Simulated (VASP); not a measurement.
Input of a VASP 6.6.1 run:

INCAR

```
PREC = Accurate ; ENCUT = 600
EDIFF = 1E-6 ; ISMEAR = -1
SIGMA = 0.05 ; LREAL = False
LASPH = True ; NELM = 100
ALGO = Normal ; ISIF = 3
LWAVE = False ; LCHARG = False
GGA = RE ; IBRION = 2
NSW = 60 ; EDIFFG = -0.01
POTIM = 0.1
```

The input KPOINTS:

```
regular mesh
0
Monkhorst-Pack
  8 8 8
```

File POSCAR:

```
SrMg
1.0
    2.0418069193      1.1788377745      5.5224155537
   -2.0418069193      1.1788377745      5.5224155537
    0.0000000000     -2.3576755490      5.5224155537
Sr Mg
1 1
Direct
    0.5000000000      0.5000000000      0.5000000000
    0.0000000000      0.0000000000      0.0000000000
```

Potentials or basis: VASP PAW PBE potentials, release 64 (Sr_sv, Mg).

The run is started by

```console
$ cat potpaw_PBE.64/Sr_sv/POTCAR potpaw_PBE.64/Mg/POTCAR > POTCAR
$ mpirun -np 1 vasp_std > vasp.out
```

(1) Predict the space group after relaxing (to 0.05 Å).

(2) Estimate the relaxed cell.

(3) Predict the relaxed volume.

## Answers

(1) R-3m (No. 166).

(2) a = 6.225 Å, b = 6.225 Å, c = 6.225 Å, α = 38.01°, β = 38.01°, γ = 38.01°.

(3) 41.06 Å³/atom.

Caveat: the PAW data sets were made with another functional, which shifts forces and pressure a little.

Run time: the revPBE cell relaxation behind this (2 atoms in its input) took 5.9 min of wall time on one MPI rank of AMD EPYC 9R45 (Zen 5). The host was shared with other jobs.
